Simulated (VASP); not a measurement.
## CuRu: pressure against volume scale, fitted and tested on a withheld row

System: CuRu, 1 Ru and 1 Cu in the cell, space group P-6m2. It takes the structure of a Materials Project entry for FeRu (space group 187 there), with some of its atoms replaced by other elements, volume scaled by an estimate. From the study “CuRu: structure and properties in VASP”.

Method: r2SCAN; plane waves and PAW (Ru_pv, Cu); invented cell (VASP 6.6.1). Settings shared by all rows: PAW datasets (Ru_pv, Cu), PAW release PBE 64, 8×8×5 k-mesh, ENCUT 400 eV, ISMEAR 0, SIGMA 0.05 eV. Spin-orbit coupling is left out; it would split some degenerate bands. The k-sampling is coarse for a metal, so the Fermi level, pressures and the shape of the cell carry errors. With an odd electron count and no spin the cell is a metal by construction. All values are for a static lattice at zero temperature.

Computed values, one withheld:

```
volume scale  pressure (GPa)
        0.94           16.91
        0.96               ?
        0.98            4.93
           1           -0.09
        1.02           -4.53
        1.04           -8.49
        1.06          -12.05
```

**Question.** Choose a law, fit it, and give the withheld pressure (volume scale = 0.96).

**Law.** The bulk modulus is B = −dP/d ln V, and it changes with volume, so the pressure is fitted as a parabola in u = ln(V/1). In symbols, P = c0 + c1 u + c2 u², with pressure in GPa.

**Fit.** Least squares on 6 rows gives c0 = -0.074135, c1 = -238.449 and c2 = 577.427.

```
volume scale          u  computed      fit  computed − fit
        0.94  -0.061875     16.91   16.891           0.019
        0.98  -0.020203      4.93    4.979          -0.049
           1          0     -0.09   -0.074          -0.016
        1.02   0.019803     -4.53   -4.570           0.040
        1.04   0.039221     -8.49   -8.538           0.048
        1.06   0.058269    -12.05  -12.008          -0.042
```

At V = 1, where u = 0, the slope gives B = −dP/d ln V = 238 GPa. The fit crosses zero pressure at u = -3.1e-4, V = 0.9997.

Shape and fractional positions are held, so this modulus can lie above that of a cell free to relax.

**Prediction.** At volume scale = 0.96, u = -0.040822, so the law predicts 10.622 GPa. The computed value is 10.55 GPa, 0.072 below the prediction (0.7 % of it). The row lies between fitted rows, so this is an interpolation. The miss is 1.9 times the rms residual of the fit, 0.038.

Wall times in the study that this comes from, which may hold more runs than are used here (VASP, SCF, r2SCAN, CuRu, 2 atoms, k-mesh 8×8×5, cutoff 400 eV): 7 runs, 58 to 97 s each, on 1 MPI rank of AMD EPYC 7R43 (Zen 3), shared host.

[Lines on the potential files, build, host, timing and source positions are cut from VASP's logs without a mark.]

[Logs are printed without paths, hosts, clocks, repeated set-up lines and the standing remarks that a program may print on its own settings, such as how far it seeks lower states.]

[Hosts, paths, dates, database ids (printed as entryN), source tags and the programs' standing remarks are cut or masked in the printed files.]

[A measured line is paired with the nearest computed mode of its activity, which favours agreement.]

[In band tables of VASP the shares of atoms and orbitals are scaled to a sum of 1 inside the atoms' spheres.]
